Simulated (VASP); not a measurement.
# Nb3Au (Cmmm) in VASP: a series of runs

Nb3Au is run at these levels: PBEsol, LDA; tasks: single point.

Program: VASP 6.6.1. These are calculated values, not measurements. Logs are shortened: lines on timing, memory, paths and dates and some standing lists are left out, and cuts for length are marked.

### 1 The cell of the first run

It takes space group Cmmm (No. 65, orthorhombic). The conventional cell has a = 3.478 Å, b = 4.412 Å, c = 9.352 Å, α = 90.00°, β = 90.00°, γ = 90.00°. Au (site symmetry mmm) has 6 Au at 2.81 to 3.48 Å and 8 Nb at 2.90 to 3.20 Å within 3.7 Å. Nb (site symmetry mm2) has 10 Nb at 2.81 to 3.48 Å and 4 Au at 2.90 to 3.20 Å within 3.7 Å. Within 3.7 Å of Nb (site symmetry mmm) lie 14 Nb at 2.81 to 3.48 Å.

### 2 Single point, PBEsol

INCAR reads:

```
SYSTEM = Nb3Au
PREC = Accurate
ENCUT = 520
EDIFF = 1E-6
ISMEAR = -1
SIGMA = 0.05
LREAL = .False.
LASPH = .True.
NELM = 60
ALGO = Fast
ISIF = 2
LWAVE = .False.
LCHARG = .True.
GGA = PS
LELF = .True.
LVHAR = .True.
NBANDS = 33
```

KPOINTS reads:

```
Automatic mesh
0
Gamma
  10 10 3
  0 0 0
```

POSCAR reads:

```
Nb3Au
1.0
    1.7391363500     -2.2060325700      0.0000000000
    1.7391363500      2.2060325700      0.0000000000
    0.0000000000      0.0000000000      9.3524576300
Au Nb
1 3
Direct
    0.0000000000      0.0000000000      0.0000000000
    0.5000000000      0.5000000000      0.2481007700
    0.0000000000      0.0000000000      0.5000000000
    0.5000000000      0.5000000000      0.7518992300
```

Potentials or basis: VASP PAW PBE potentials, release 64 (Au, Nb_sv).

Command:

```console
cat potpaw_PBE.64/Au/POTCAR potpaw_PBE.64/Nb_sv/POTCAR > POTCAR
mpirun -np 1 vasp_std > vasp.out
```

OUTCAR:

```text
SYSTEM = Nb3Au
   PREC = Accurate
   ENCUT = 520
   EDIFF = 1E-6
   ISMEAR = -1
   LREAL = .False.
   LASPH = .True.
   NELM = 60
   ISIF = 2
   GGA = PS

 ion  position               nearest neighbor table
   1  0.000  0.000  0.000-   2 2.90   4 2.90   2 2.90   4 2.90   2 3.20   4 3.20   2 3.20   4 3.20

   2  0.500  0.500  0.248-   1 2.90   1 2.90   3 2.93   3 2.93   1 3.20   1 3.20
   3  0.000  0.000  0.500-   2 2.93   4 2.93   2 2.93   4 2.93
   4  0.500  0.500  0.752-   1 2.90   1 2.90   3 2.93   3 2.93   1 3.20   1 3.20

  LATTYP: Found a base centered orthorhombic cell.
 ALAT       =     3.4782727000
 B/A-ratio  =     1.2684644134
 C/A-ratio  =     2.6888224233

  Lattice vectors:

 A1 = (   1.7391363500,  -2.2060325700,   0.0000000000)
 A2 = (   1.7391363500,   2.2060325700,   0.0000000000)
 A3 = (   0.0000000000,   0.0000000000,   9.3524576300)

Analysis of symmetry for initial positions (statically):
=====================================================================
 Subroutine PRICEL returns:
 Original cell was already a primitive cell.

 Routine SETGRP: Setting up the symmetry group for a
 base centered orthorhombic supercell.

 Subroutine GETGRP returns: Found  8 space group operations
 (whereof  8 operations were pure point group operations)
 out of a pool of  8 trial point group operations.

The static configuration has the point symmetry D_2h.

Analysis of symmetry for dynamics (positions and initial velocities):
=====================================================================
 Subroutine PRICEL returns:
 Original cell was already a primitive cell.

 Routine SETGRP: Setting up the symmetry group for a
 base centered orthorhombic supercell.

 Subroutine GETGRP returns: Found  8 space group operations
 (whereof  8 operations were pure point group operations)
 out of a pool of  8 trial point group operations.

The dynamic configuration has the point symmetry D_2h.

 Subroutine INISYM returns: Found  8 space group operations
 (whereof  8 operations are pure point group operations),
 and found     1 'primitive' translations

----------------------------------------------------------------------------------------

                                     Primitive cell

  volume of cell :      71.7631

  direct lattice vectors                    reciprocal lattice vectors
     1.739136350 -2.206032570  0.000000000     0.287499022 -0.226651232  0.000000000
     1.739136350  2.206032570  0.000000000     0.287499022  0.226651232  0.000000000
     0.000000000  0.000000000  9.352457630     0.000000000  0.000000000  0.106923767

  length of vectors
     2.809123519  2.809123519  9.352457630     0.366096256  0.366096256  0.106923767

  position of ions in fractional coordinates (direct lattice)
     0.000000000  0.000000000  0.000000000
     0.500000000  0.500000000  0.248100770
     0.000000000  0.000000000  0.500000000
     0.500000000  0.500000000  0.751899230

  ion indices of the primitive-cell ions
   primitive index   ion index
                 1           1
                 2           2
                 3           3
                 4           4

----------------------------------------------------------------------------------------

 KPOINTS: Automatic mesh

Automatic generation of k-mesh.
 Grid dimensions read from file:
 generate k-points for:   10   10    3

 Generating k-lattice:

  Cartesian coordinates                     Fractional coordinates (reciprocal lattice)
     0.028749902 -0.022665123  0.000000000     0.100000000 -0.000000000  0.000000000
     0.028749902  0.022665123  0.000000000    -0.000000000  0.100000000  0.000000000
     0.000000000  0.000000000  0.035641256     0.000000000  0.000000000  0.333333333

  Length of vectors
     0.036609626  0.036609626  0.035641256

  Shift w.r.t. Gamma in fractional coordinates (k-lattice)
     0.000000000  0.000000000  0.000000000

 Subroutine IBZKPT returns following result:
 ===========================================

 Found     62 irreducible k-points:

 Following reciprocal coordinates:
            Coordinates               Weight
  0.000000  0.000000  0.000000      1.000000
  0.100000  0.000000  0.000000      4.000000
  0.200000  0.000000  0.000000      4.000000
  0.300000  0.000000  0.000000      4.000000
  0.400000  0.000000  0.000000      4.000000
  0.500000  0.000000  0.000000      2.000000
[... 16 lines left out ...]
  0.300000  0.300000  0.000000      2.000000
  0.400000  0.300000  0.000000      4.000000
 [... further k-points ...]
   k-points           NKPTS =     62   k-points in BZ     NKDIM =     62   number of bands    NBANDS=     33
   number of dos      NEDOS =    301   number of ions     NIONS =      4
   total plane-waves  NPLWV =  40320
   dimension x,y,z NGX =    24 NGY =   24 NGZ =   70
   dimension x,y,z NGXF=    48 NGYF=   48 NGZF=  140
   ions per type =               1   3
   NGX,Y,Z   is equivalent  to a cutoff of  14.20, 14.20, 12.44 a.u.
   NGXF,Y,Z  is equivalent  to a cutoff of  28.41, 28.41, 24.89 a.u.
 SYSTEM =  Nb3Au
   PREC   = accura    normal or accurate (medium, high low for compatibility)
   ISTART =      0    job   : 0-new  1-cont  2-samecut
   ICHARG =      2    charge: 1-file 2-atom 10-const
   ISPIN  =      1    spin polarized calculation?
   LNONCOLLINEAR =      F non collinear calculations
   LSORBIT =      F    spin-orbit coupling
   LASPH  =      T    aspherical Exc in radial PAW
   ENCUT  =  520.0 eV  38.22 Ry    6.18 a.u.   5.22  5.22 17.39*2*pi/ulx,y,z
   NELM   =     60;   NELMIN=  2; NELMDL= -5     # of ELM steps
   EDIFF  = 0.1E-05   stopping-criterion for ELM
   LREAL  =      F    real-space projection
   EDIFFG = 0.1E-04   stopping-criterion for IOM
   NSW    =      0    number of steps for IOM
   IBRION =     -1    ionic relax: 0-MD 1-quasi-New 2-CG
   NFREE  =      0    steps in history (QN), initial steepest desc. (CG)
   ISIF   =      2    stress and relaxation
   ISYM   =      2    0-nonsym 1-usesym 2-fastsym
   POTIM  = 0.5000    time-step for ionic-motion
   TEBEG  =    0.0;   TEEND  =   0.0 temperature during run
   PSTRESS=    0.0 pullay stress
   NELECT =      50.0000    total number of electrons
   NUPDOWN=      -1.0000    fix difference up-down
   EMIN   =  10.00;   EMAX   =-10.00  energy-range for DOS
   EFERMI =   0.00;   METHOD = LEGACY
   ISMEAR =    -1;   SIGMA  =   0.05  broadening in eV -4-tet -1-fermi 0-gaus
   EFERMI_NEDOS =   21; number of points for ismear=-14 and -15
   IALGO  =     68    algorithm
   IMIX   =      4    mixing-type and parameters
     AMIX     =   0.40;   BMIX     =  1.00
     AMIX_MAG =   1.60;   BMIX_MAG =  1.00
  volume/ion in A,a.u.               =      17.94       121.07
  Fermi-wavevector in a.u.,A,eV,Ry     =   1.451324  2.742605 28.658517  2.106342
  Thomas-Fermi vector in A             =   2.568834
   LORBIT       =      0    0 simple, 1 ext, 2 COOP (PROOUT), +10 PAW based schemes
   GGA     = PS    functional components
   LHFCALC =     F    Hartree Fock is set to
   AEXX    =    0.0000 exact exchange contribution
   IVDW    =     0    specifies the selected vdW correction
   LEPSILON=     F    determine dielectric tensor
   LRPA    =     F    only Hartree local field effects (RPA)
 non-spin polarized calculation
 RMM-DIIS sequential band-by-band and
  energy-cutoff  :      520.00
  volume of cell :       71.76
 maximum number of plane-waves:      1954
 NGX is ok and might be reduce to    24
   NGX = 11   NGY = 11   NGZ = 35

 number of electron      50.0000000 magnetization

 Free energy of the ion-electron system (eV)
  ---------------------------------------------------
  ext. energy  EPLUGINS =         0.00000000
  ---------------------------------------------------
  free energy    TOTEN  =       -37.13417985 eV

  energy without entropy =      -37.10520874  energy(sigma->0) =      -37.11969429

 E-fermi :  10.7629     XC(G=0): -12.6432

 val. band max:       10.7453359232   @ k =   0.5000   0.1000   0.3333
 cond. band min:      10.7674891810   @ k =  -0.4000   0.4000   0.0000
 fundamental gap:      0.0221532578
 Fermi energy:        10.7628951413

 k-point     1 :       0.0000    0.0000    0.0000
  band No.  band energies     occupation
      1     -43.8647      2.00000
      2     -43.8503      2.00000
      3     -43.4761      2.00000
      4     -20.2852      2.00000
      5     -20.0320      2.00000
      6     -19.4538      2.00000
[... 25 lines left out ...]
     32      14.3750      0.00000
     33      14.7257      0.00000

 k-point     2 :       0.1000    0.0000    0.0000
  band No.  band energies     occupation
      1     -43.8506      2.00000
      2     -43.8374      2.00000
      3     -43.4645      2.00000
      4     -20.2580      2.00000
      5     -20.0276      2.00000
      6     -19.5189      2.00000
[... 25 lines left out ...]
     32      14.1546      0.00000
     33      14.2992      0.00000

 k-point     3 :       0.2000    0.0000    0.0000
  band No.  band energies     occupation
      1     -43.8133      2.00000
      2     -43.8036      2.00000
      3     -43.4340      2.00000
      4     -20.1882      2.00000
      5     -20.0290      2.00000
      6     -19.7645      2.00000
[... 25 lines left out ...]
     32      13.9834      0.00000
     33      14.4402      0.00000

 k-point     4 :       0.3000    0.0000    0.0000
  band No.  band energies     occupation
      1     -43.7667      2.00000
      2     -43.7614      2.00000
      3     -43.3961      2.00000
      4     -20.1854      2.00000
      5     -20.1007      2.00000
      6     -20.0365      2.00000
[... 25 lines left out ...]
     32      14.0627      0.00000
     33      14.3174      0.00000

 k-point     5 :       0.4000    0.0000    0.0000
  band No.  band energies     occupation
      1     -43.7285      2.00000
      2     -43.7269      2.00000
      3     -43.3652      2.00000
      4     -20.3959      2.00000
      5     -20.3213      2.00000
      6     -20.2018      2.00000
[... 604 lines left out ...]
 k-point    22 :      -0.2000    0.2000    0.0000
  band No.  band energies     occupation
      1     -43.7739      2.00000
      2     -43.7636      2.00000
      3     -43.3931      2.00000
      4     -20.1435      2.00000
      5     -19.9607      2.00000
      6     -19.6963      2.00000
[... 25 lines left out ...]
     32      12.5192      0.00000
     33      14.5374      0.00000

 k-point    23 :       0.3000    0.3000    0.0000
  band No.  band energies     occupation
      1     -43.6759      2.00000
      2     -43.6759      2.00000
      3     -43.3153      2.00000
      4     -20.0932      2.00000
      5     -20.0442      2.00000
      6     -20.0271      2.00000
[... 25 lines left out ...]
     32      14.2049      0.00000
     33      14.3592      0.00000

 k-point    24 :       0.4000    0.3000    0.0000
  band No.  band energies     occupation
      1     -43.6469      2.00000
      2     -43.6462      2.00000
      3     -43.2848      2.00000
      4     -20.2667      2.00000
      5     -20.2586      2.00000
      6     -20.0840      2.00000
[... 25 lines left out ...]
     32      14.5444      0.00000
     33      15.0992      0.00000

 [... further k-points ...]
[... 5 lines left out ...]
  --------------------------------------------------------------------------------------
  -------------------------------------------------------------------------------------
  Total       -2.8938548     -3.0402697     -3.4456545      0.0000000      0.0000000      0.0000000
  in kB      -64.6079589    -67.8768057    -76.9273917      0.0000000      0.0000000      0.0000000
  external PRESSURE =     -69.8040521 kB  Pullay stress =       0.0000000 kB

 VOLUME and BASIS-vectors are now :
 -----------------------------------------------------------------------------
  energy-cutoff  :      520.00
  volume of cell :       71.76
      direct lattice vectors                 reciprocal lattice vectors
     1.739136350 -2.206032570  0.000000000     0.287499022 -0.226651232  0.000000000
     1.739136350  2.206032570  0.000000000     0.287499022  0.226651232  0.000000000
     0.000000000  0.000000000  9.352457630     0.000000000  0.000000000  0.106923767

 POSITION                                       TOTAL-FORCE (eV/Angst)
 -----------------------------------------------------------------------------------
      0.00000      0.00000      0.00000         0.000000      0.000000      0.000000
      1.73914      0.00000      2.32035        -0.000000      0.000000      0.075304
      0.00000      0.00000      4.67623         0.000000     -0.000000      0.000000
      1.73914      0.00000      7.03211         0.000000      0.000000     -0.075304
 -----------------------------------------------------------------------------------
    total drift:                               -0.000000     -0.000000      0.000000

  FREE ENERGIE OF THE ION-ELECTRON SYSTEM (eV)
  ---------------------------------------------------
  free  energy   TOTEN  =       -37.1341798467 eV

  energy  without entropy=      -37.1052087354  energy(sigma->0) =      -37.11969429
```

It took 11 min on 1 thread of Intel Xeon 8259CL, shared host; peak memory 0.28 GiB.

What came out:

```yaml
Free_energy: -37.1342 eV
Pressure: -7.0 GPa
Largest_force: 0.075 eV/Å
Band_gap_on_the_k_mesh: zero (bands 25 and 26 overlap by 2.14 eV)
```

Forces in eV/Å, atoms in the order of the input:
```
Au   0.000  0.000  0.000
Nb   0.000  0.000  0.075
Nb   0.000  0.000  0.000
Nb   0.000  0.000 -0.075
```

Stress tensor (GPa, compression positive):
```
-6.46  0.00  0.00
 0.00 -6.79  0.00
 0.00  0.00 -7.69
```

Levels at points of the mesh, in eV from the Fermi level:
```csv
k point,band 21,band 22,band 23,band 24,band 25,band 26,band 27,band 28,band 29,band 30
"(0.00, 0.00, 0.00)",-2.80,-2.17,-1.73,-0.82,-0.79,0.36,1.23,1.27,2.33,2.74
"(0.50, 0.00, 0.00)",-2.20,-1.51,-1.34,-1.25,0.11,1.01,1.44,2.54,2.69,2.92
"(0.50, 0.50, 0.00)",-2.30,-1.97,-1.25,-0.28,1.58,1.79,2.22,2.73,2.94,3.66
```

Caveat: the cell stands under tension; the PAW data sets were made with another functional, which shifts forces and pressure a little; spin-orbit coupling is left out, which moves the levels of the heavy elements.

### 3 Single point, LDA

INCAR reads:

```
ALGO = Fast
EDIFF = 1E-6
ENCUT = 520
GGA = CA
ISIF = 2
ISMEAR = -1
LASPH = T
LCHARG = T
LELF = T
LREAL = F
LVHAR = T
LWAVE = F
NBANDS = 33
NELM = 100
PREC = Accurate
SIGMA = 0.05
```

KPOINTS reads:

```
k-points
0
Gamma
  10 10 3
```

POSCAR is that of step 2.

Potentials or basis: VASP PAW LDA potentials, release 64 (Au, Nb_sv).

Command:

```console
cat potpaw_LDA.64/Au/POTCAR potpaw_LDA.64/Nb_sv/POTCAR > POTCAR
mpirun -np 1 vasp_std > vasp.out
```

Wall time 13 min (1 thread of Intel Xeon 8259CL, shared host); peak memory 0.26 GiB.

Results (log left out):

| Quantity | Value |
| --- | --- |
| Free energy | -38.4956 eV |
| Pressure | -10.7 GPa |
| Largest force | 0.077 eV/Å |
| Band gap on the k mesh | zero (bands 25 and 26 overlap by 2.15 eV) |

Forces on the atoms (eV/Å):
```
Au   0.000  0.000  0.000
Nb   0.000  0.000  0.077
Nb   0.000  0.000  0.000
Nb   0.000  0.000 -0.077
```

Stress tensor (GPa, compression positive):
```
-10.30   0.00   0.00
  0.00 -10.68   0.00
  0.00   0.00 -11.13
```

Levels at points of the mesh, in eV from the Fermi level:
```tsv
k point	band 22	band 23	band 24	band 25	band 26	band 27	band 28	band 29
(0.00, 0.00, 0.00)	-2.19	-1.75	-0.84	-0.81	0.33	1.20	1.32	2.30
(0.50, 0.00, 0.00)	-1.52	-1.35	-1.27	0.11	1.05	1.50	2.50	2.65
(0.50, 0.50, 0.00)	-1.99	-1.27	-0.30	1.55	1.83	2.19	2.70	2.92
```

Caveat: the cell stands under tension; spin-orbit coupling is left out, which moves the levels of the heavy elements.

The gap in the log of VASP goes by the Fermi energy; the results here count the filled bands.